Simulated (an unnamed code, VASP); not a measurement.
**Al2O3 (partly crystallised Al2O3 at 2000 K) in two plane-wave programs**

Wanted: the spread between two codes on one cell, functional and k mesh. Of the first pair: The structure shown is the start of the unnamed-code relaxation below; VASP solves that cell, so the two are compared at the walk's first step.

Main program and level: unnamed code; plane waves, with VASP 6.6.1 beside it; RPBE.

## Step 1: Set-up

The cell holds 150 atoms: 60 Al and 90 O. Its edges and angles: a = 11.217 Å, b = 10.848 Å, c = 10.938 Å, α = 85.5°, β = 90.7°, γ = 88.7°. As first built, before any earlier steps moved the atoms or strained the cell (in the runner's words): 150 atoms (60 Al, 90 O) placed at random at 3 g/cm^3, melted at 5000 K for 10 ps at fixed volume with the Morse and Coulomb pair potential with partial charges (Pedone, Malavasi, Menziani, Cormack and Segre, J. Phys. Chem. B 110, 11780 (2006)). Snapshot at the end of a hold of 10 ps at 2000 K and zero pressure.

## Step 2: unnamed code: relaxation, RPBE

The unnamed code runs on its PAW soft_1 files.

The two programs are compared at the cell with which this relaxation starts, whose forces are those of its first step.

Contents of input.yaml:

```yaml
crystal:
  lattice:
    - [11.21609, 0.12982, -0.07442]
    - [0.12982, 10.83921, 0.42539]
    - [-0.07442, 0.42539, 10.92923]
  atoms:
    - { symbol: Al, position: [0.30991, 0.93945, 0.71555] }
    - { symbol: Al, position: [0.30509, 0.982, 0.18855] }
    - { symbol: Al, position: [0.29842, 0.65181, 0.39077] }
    - { symbol: Al, position: [0.81387, 0.95833, 0.72551] }
    - { symbol: Al, position: [0.81306, 0.9459, 0.23289] }
    - { symbol: Al, position: [0.23061, 0.4254, 0.17178] }
    - { symbol: Al, position: [0.58173, 0.28994, 0.69485] }
    - { symbol: Al, position: [0.82817, 0.21901, 0.82812] }
    - { symbol: Al, position: [0.34523, 0.21797, 0.57937] }
    - { symbol: Al, position: [0.18009, 0.79379, 0.23055] }
    - { symbol: Al, position: [0.49015, 0.78588, 0.39026] }
    - { symbol: Al, position: [0.96477, 0.78129, 0.883] }
    - { symbol: Al, position: [0.4579, 0.77012, 0.62161] }
    - { symbol: Al, position: [0.52351, 0.02815, 0.24718] }
    - { symbol: Al, position: [0.07484, 0.25263, 0.1864] }
    - { symbol: Al, position: [0.33173, 0.59909, 0.94146] }
    - { symbol: Al, position: [0.97765, 0.74779, 0.63693] }
    - { symbol: Al, position: [0.7087, 0.85254, 0.98946] }
    - { symbol: Al, position: [0.27881, 0.63802, 0.66436] }
    - { symbol: Al, position: [0.71008, 0.4926, 0.2664] }
    - { symbol: Al, position: [0.43544, 0.47817, 0.54263] }
    - { symbol: Al, position: [0.67812, 0.77972, 0.64317] }
    - { symbol: Al, position: [0.34587, 0.23846, 0.05918] }
    - { symbol: Al, position: [0.71825, 0.72128, 0.27392] }
    - { symbol: Al, position: [0.825, 0.23059, 0.56698] }
    - { symbol: Al, position: [0.32049, 0.37735, 0.80218] }
    - { symbol: Al, position: [0.19405, 0.83574, 0.96498] }
    - { symbol: Al, position: [0.96947, 0.4805, 0.27641] }
    - { symbol: Al, position: [0.07184, 0.28117, 0.69024] }
    - { symbol: Al, position: [0.44087, 0.49741, 0.26716] }
[... 114 atom lines left out ...]
    - { symbol: O, position: [0.95058, 0.64429, 0.52195] }
    - { symbol: O, position: [0.12005, 0.70818, 0.90458] }
    - { symbol: O, position: [0.38877, 0.35228, 0.19015] }
    - { symbol: O, position: [0.82863, 0.42572, 0.54078] }
    - { symbol: O, position: [0.69316, 0.6084, 0.65546] }
    - { symbol: O, position: [0.05301, 0.45099, 0.41619] }
kpoints:
  mp_grid: { grid: [1, 1, 1] }
hamiltonian:
  xc: rpbe
  pseudopotentials: { kind: paw, paw: { folder: soft_1 } }
scf:
  occupations: { method: fixed }
output:
  forces: true
  eigenvalues: true
  stress: true
relax:
  f_tol: 0.05
  max_steps: 70
```

Run with:

```sh
> dft run input.yaml --threads 4 --pin off --max-ram 8192MiB --backend cpu --events-out ev --progress --plain --runs-dir out
```

Numbers of over 12 decimals in the logs are rounded to 6 here.

What it wrote:

```text
Warning: output.stress: scf.convergence.dr2_threshold = 1e-7 eV (the SCF's general default) is looser than the 1.08e-8 eV advised for a printed stress (1e-10 eV for each atom of the cell: 150, of which 108 are counted). What an SCF threshold leaves in a stress goes as its square root, and in the free energy as the threshold itself, and one threshold admits the most on a small cell: [figures from the program's tests c [...]
Engine: dft, aarch64-unknown-linux-gnu
Pseudopotentials: kind: paw
Pseudopotential: Al, paw, valence charge 3, recommended cutoff 420 eV (normal), soft_1/Al.paw
Pseudopotential: O, paw, valence charge 6, recommended cutoff 420 eV (normal), soft_1/O.paw
Functional definition: RPBE
  parameter kappa = 0.804
  parameter beta = 0.066725
  exchange = rpbe_x(kappa = kappa, mu = beta*pi^2/3)
  correlation = pbe_c(beta = beta)
Crystal: 150 atoms, lattice volume = 1326.423 Å³
Basis set: ecut = 420 eV, 25927 PW (Γ), exchange–correlation on 150×150×150 points (8 copies of the dense FFT grid, shifted against one another)
Bands: 510, of which v1, the nominal top of the filled ones, is band 360 counted from 1 (359 counted from 0)
Symmetry: 1 space group operations
Space group: P1 (ITA 1), of the structure as read, at distance tolerance 1.1e-4 Å
k-points: 1
Non-local potential: Al, projectors of the file, l = 0: 2, l = 1: 2, l = 2: 1
Non-local potential: O, projectors of the file, l = 0: 2, l = 1: 2, l = 2: 1
PAW form: soft (Blöchl's): semilocal exchange-correlation on the pseudo side does not see the compensation charge
PAW frozen core: Al, regenerated for the run's functional, and the local potential with it (the file was generated under x = pbe(κ = 0.804, μ = 0.219515), c = pbe(β = 0.066725))
PAW frozen core: O, regenerated for the run's functional, and the local potential with it (the file was generated under x = pbe(κ = 0.804, μ = 0.219515), c = pbe(β = 0.066725))
PAW one-centre angular grid: Al, 110 points (default); XC on 64 Gauss nodes
PAW one-centre angular grid: O, 110 points (default); XC on 64 Gauss nodes
Initial density: superposition of atomic densities (chi_scale 0.1, normalization cell, long waves kept (reshape's long-wave potential 0.06 eV rms))
Initial wavefunctions: pseudopotential atomic-orbital guess
Functional: x = rpbe, c = pbe(β = 0.066725)
SCF iter   1: F=—  HF=-83912.175063 eV  |F-HF|=—  |Δ(HF+E_count)|=         —  Δρ=1.44e-1  dr2=2.59e2  ethr=3.10e-3  ⟨swp⟩=5.0  Hψ=1752  notcnv=0  defer=147
preconditioner: auto → Resta (q_TF=auto, 2.464 Å⁻¹)  ε∞=3.2  [insulator: Δε(μ)=6.510 eV  Ē_g=18.541 eV  n_scr=340 (ndim 8)  ℏωp=27.4 eV  f_vac=0.001  ε∞_Penn≈3.2]
SCF iter   2: F=—  HF=-83844.783750 eV  |F-HF|=—  |Δ(HF+E_count)|=    6.74e1  Δρ=4.60e-2  dr2=1.62e1  ethr=3.10e-3  ⟨swp⟩=3.0  Hψ=957  notcnv=0  defer=147
SCF iter   3: F=—  HF=-83843.084726 eV  |F-HF|=—  |Δ(HF+E_count)|=    1.70e0  Δρ=2.36e-2  dr2=4.62e0  ethr=2.25e-3  ⟨swp⟩=2.0  Hψ=589  notcnv=0  defer=148
SCF iter   4: F=—  HF=-83843.490163 eV  |F-HF|=—  |Δ(HF+E_count)|=   4.05e-1  Δρ=3.14e-3  dr2=9.57e-2  ethr=6.41e-4  ⟨swp⟩=4.0  Hψ=727  notcnv=0  defer=148
SCF iter   5: F=—  HF=-83843.540329 eV  |F-HF|=—  |Δ(HF+E_count)|=   5.02e-2  Δρ=1.54e-3  dr2=2.48e-2  ethr=1.33e-5  ⟨swp⟩=4.0  Hψ=726  notcnv=0  defer=148
SCF iter   6: F=—  HF=-83843.557020 eV  |F-HF|=—  |Δ(HF+E_count)|=   1.67e-2  Δρ=4.43e-4  dr2=2.99e-3  ethr=3.45e-6  ⟨swp⟩=3.0  Hψ=799  notcnv=0  defer=148
SCF iter   7: F=—  HF=-83843.562680 eV  |F-HF|=—  |Δ(HF+E_count)|=   5.66e-3  Δρ=2.81e-4  dr2=8.44e-4  ethr=4.15e-7  ⟨swp⟩=4.0  Hψ=729  notcnv=0  defer=148
SCF iter   8: F=—  HF=-83843.563072 eV  |F-HF|=—  |Δ(HF+E_count)|=   3.92e-4  Δρ=5.16e-5  dr2=4.28e-5  ethr=1.17e-7  ⟨swp⟩=3.0  Hψ=724  notcnv=0  defer=148
SCF iter   9: F=—  HF=-83843.563216 eV  |F-HF|=—  |Δ(HF+E_count)|=   1.44e-4  Δρ=2.33e-5  dr2=6.67e-6  ethr=5.94e-9  ⟨swp⟩=24.0  Hψ=3866  notcnv=0
[...]
- { symbol: Al, position: [0.467310, 0.781002, 0.875879] }
    - { symbol: Al, position: [0.090550, 0.575052, 0.029762] }
    - { symbol: Al, position: [0.058171, 0.998290, 0.345013] }
    - { symbol: Al, position: [0.571552, 0.288504, 0.181702] }
    - { symbol: Al, position: [0.592483, 0.581383, 0.032016] }
    - { symbol: Al, position: [0.317896, 0.954956, 0.474696] }
    - { symbol: Al, position: [0.568435, 0.302659, 0.931762] }
    - { symbol: Al, position: [0.802519, 0.344535, 0.059940] }
    - { symbol: Al, position: [0.065693, 0.304101, 0.940399] }
    - { symbol: Al, position: [0.578243, 0.272018, 0.441305] }
    - { symbol: Al, position: [0.970080, 0.477904, 0.546768] }
    - { symbol: Al, position: [0.842599, 0.567188, 0.884776] }
    - { symbol: Al, position: [0.976737, 0.733316, 0.386389] }
    - { symbol: Al, position: [0.710106, 0.525648, 0.532710] }
    - { symbol: Al, position: [0.224012, 0.420989, 0.433454] }
    - { symbol: Al, position: [0.828095, 0.201228, 0.308571] }
    - { symbol: Al, position: [0.489406, 0.045665, 0.962101] }
    - { symbol: O, position: [0.437470, 0.940431, 0.354081] }
    - { symbol: O, position: [0.807125, 0.835986, 0.858222] }
    - { symbol: O, position: [0.457209, 0.597201, 0.649577] }
    - { symbol: O, position: [0.327942, 0.121699, 0.457897] }
    - { symbol: O, position: [0.529235, 0.178848, 0.070750] }
    - { symbol: O, position: [0.875389, 0.040229, 0.098002] }
    - { symbol: O, position: [0.072093, 0.459749, 0.166522] }
    - { symbol: O, position: [0.693944, 0.608916, 0.904003] }
    - { symbol: O, position: [0.248798, 0.532008, 0.046051] }
    - { symbol: O, position: [0.199740, 0.286913, 0.819543] }
    - { symbol: O, position: [0.831357, 0.423945, 0.207022] }
    - { symbol: O, position: [0.570233, 0.756102, 0.754801] }
    - { symbol: O, position: [0.195620, 0.296216, 0.314682] }
    - { symbol: O, position: [0.542679, 0.171332, 0.819610] }
    - { symbol: O, position: [0.210809, 0.929895, 0.596444] }
    - { symbol: O, position: [0.198654, 0.295051, 0.554645] }
    - { symbol: O, position: [0.967324, 0.278570, 0.316535] }
    - { symbol: O, position: [0.806519, 0.827861, 0.362908] }
    - { symbol: O, position: [0.528151, 0.182171, 0.581475] }
    - { symbol: O, position: [0.456272, 0.945433, 0.840059] }
    - { symbol: O, position: [0.726154, 0.226929, 0.958488] }
    - { symbol: O, position: [0.956281, 0.279725, 0.064584] }
    - { symbol: O, position: [0.926512, 0.649284, 0.00154269] }
    - { symbol: O, position: [0.525986, 0.178732, 0.315597] }
[...]
- { symbol: O, position: [0.572043, 0.783671, 0.255155] }
    - { symbol: O, position: [0.740376, 0.256831, 0.695361] }
    - { symbol: O, position: [0.936395, 0.640452, 0.519474] }
    - { symbol: O, position: [0.128443, 0.698591, 0.894810] }
    - { symbol: O, position: [0.392917, 0.348100, 0.190244] }
    - { symbol: O, position: [0.827225, 0.421773, 0.518999] }
    - { symbol: O, position: [0.706679, 0.608959, 0.661630] }
    - { symbol: O, position: [0.061096, 0.453254, 0.415849] }
```

It took 2.4 min on 4 threads of Arm Neoverse V2, shared host; peak memory 2 GiB.

The column dr2 measures how far the density is from self-consistency, as an energy; F and HF (Harris–Foulkes) agree once it is small.

## Step 3: VASP: single point, RPBE, start cell, pair 1

The same cell, functional and mesh now go to VASP, with its own data sets.

Lines of VASP's logs that name or quote its potential files are left out.

Contents of INCAR:

```
SYSTEM = Al2O3
PREC = Accurate
ENCUT = 520
EDIFF = 1E-06
NELM = 120
ISMEAR = 0
SIGMA = 0.01
LREAL = Auto
ALGO = Normal
GGA = RP
NBANDS = 465
LORBIT = 11
LWAVE = .FALSE.
LCHARG = .FALSE.
ISIF = 2
LASPH = .TRUE.
GGA_COMPAT = .FALSE.
EFERMI = MIDGAP
```

Contents of POSCAR:

```
Al2O3
1.0
   11.2160900000      0.1298200000     -0.0744200000
    0.1298200000     10.8392100000      0.4253900000
   -0.0744200000      0.4253900000     10.9292300000
Al O
60 90
Direct
    0.3099112241      0.9394484182      0.7155519310
    0.3050928291      0.9819983996      0.1885469250
    0.2984162013      0.6518121927      0.3907716962
    0.8138738728      0.9583278345      0.7255136378
    0.8130583349      0.9458972331      0.2328922145
    0.2306114180      0.4253990253      0.1717780311
    0.5817331052      0.2899379133      0.6948482088
    0.8281670576      0.2190118305      0.8281156815
    0.3452290275      0.2179701380      0.5793701503
    0.1800901932      0.7937891313      0.2305498515
    0.4901458491      0.7858834231      0.3902625990
    0.9647735040      0.7812868561      0.8830033615
    0.4579031093      0.7701234745      0.6216059434
    0.5235105194      0.0281468849      0.2471799248
    0.0748367424      0.2526283910      0.1863995688
    0.3317278861      0.5990885964      0.9414607334
    0.9776510725      0.7477885994      0.6369300491
    0.7087014122      0.8525426057      0.9894638927
    0.2788061067      0.6380163593      0.6643599752
    0.7100759534      0.4926001062      0.2663954088
    0.4354375537      0.4781661473      0.5426272633
    0.6781187937      0.7797217218      0.6431724630
    0.3458734098      0.2384605308      0.0591808548
    0.7182492426      0.7212826770      0.2739191755
    0.8249986519      0.2305899566      0.5669755086
    0.3204870022      0.3773480000      0.8021819082
    0.1940532651      0.8357355956      0.9649836154
    0.9694725763      0.4805019056      0.2764099066
    0.0718402420      0.2811690735      0.6902444032
    0.4408673753      0.4974090204      0.2671566548
[... 114 atom lines left out ...]
    0.9505809828      0.6442872616      0.5219460912
    0.1200492328      0.7081803201      0.9045816803
    0.3887734311      0.3522804884      0.1901484296
    0.8286289953      0.4257216663      0.5407763246
    0.6931557001      0.6084011889      0.6554603449
    0.0530064449      0.4509901668      0.4161865047
```

Contents of KPOINTS:

```
Automatic mesh
0
Gamma
1 1 1
0 0 0
```

The projector-augmented-wave data sets are Al and O (PBE family, release 64).

Run with:

```sh
> export OMP_NUM_THREADS=4
> mpirun -np 1 vasp_gam
```

What it wrote:

```text
[banner, memory and clock lines left out]
running    1 mpi-ranks, on    1 nodes
[...]
Offloading initialized ...    1 GPUs detected
[...]
|                                                                             |
|               ----> ADVICE to this user running VASP <----                  |
|                                                                             |
|     You enforced a specific xc type in the INCAR file but a different       |
|     [... a line on the potential file left out ...]
|     I HOPE YOU KNOW WHAT YOU ARE DOING!                                     |
|                                                                             |

 LDA part: xc-table for (Slater+PW92), standard interpolation
 POSCAR, INCAR and KPOINTS ok, starting setup
[...]
entering main loop
       N       E                     dE             d eps       ncg     rms          rms(c)
DAV:   1     0.631027389605E+04    0.63103E+04   -0.43928E+05   930   0.157E+03
DAV:   2    -0.701349919913E+03   -0.70116E+04   -0.67753E+04  1131   0.381E+02
DAV:   3    -0.117157522016E+04   -0.47023E+03   -0.46737E+03  1116   0.102E+02
DAV:   4    -0.117884343350E+04   -0.72682E+01   -0.72467E+01  1108   0.142E+01
[...]
DAV:  18    -0.103971439630E+04   -0.77122E-06   -0.12784E-05  1076   0.601E-03    0.564E-03
DAV:  19    -0.103971439529E+04    0.10109E-05   -0.18252E-06   692   0.329E-03    0.355E-03
DAV:  20    -0.103971439507E+04    0.22256E-06   -0.23023E-06   708   0.307E-03
   1 F= -.10397144E+04 E0= -.10397144E+04  d E =0.000000E+00
```

Hardware: 1 × NVIDIA H100 80GB HBM3 (shared with other runs) with 1 MPI rank × 4 threads of AMD EPYC 7R13 (Zen 3), shared host.

From OUTCAR (step 3):

```text
  FREE ENERGIE OF THE ION-ELECTRON SYSTEM (eV)
  ---------------------------------------------------
  free  energy   TOTEN  =     -1039.7143950699 eV

  energy  without entropy=    -1039.7143950699  energy(sigma->0) =    -1039.71439507
```

The run ends at a pressure of 24.99 GPa, with forces up to 1.1 eV/Å.

(Continued in part 2 of 2.)

[Lines on the potential files, build, host, timing and source positions are cut from VASP's logs without a mark.]

[Logs are printed without paths, hosts, clocks, repeated set-up lines and the standing remarks that a program may print on its own settings, such as how far it seeks lower states.]

[Hosts, paths, dates, database ids (printed as entryN), source tags and the programs' standing remarks are cut or masked in the printed files.]

[VASP runs that did not converge can be left out without a line of their own.]
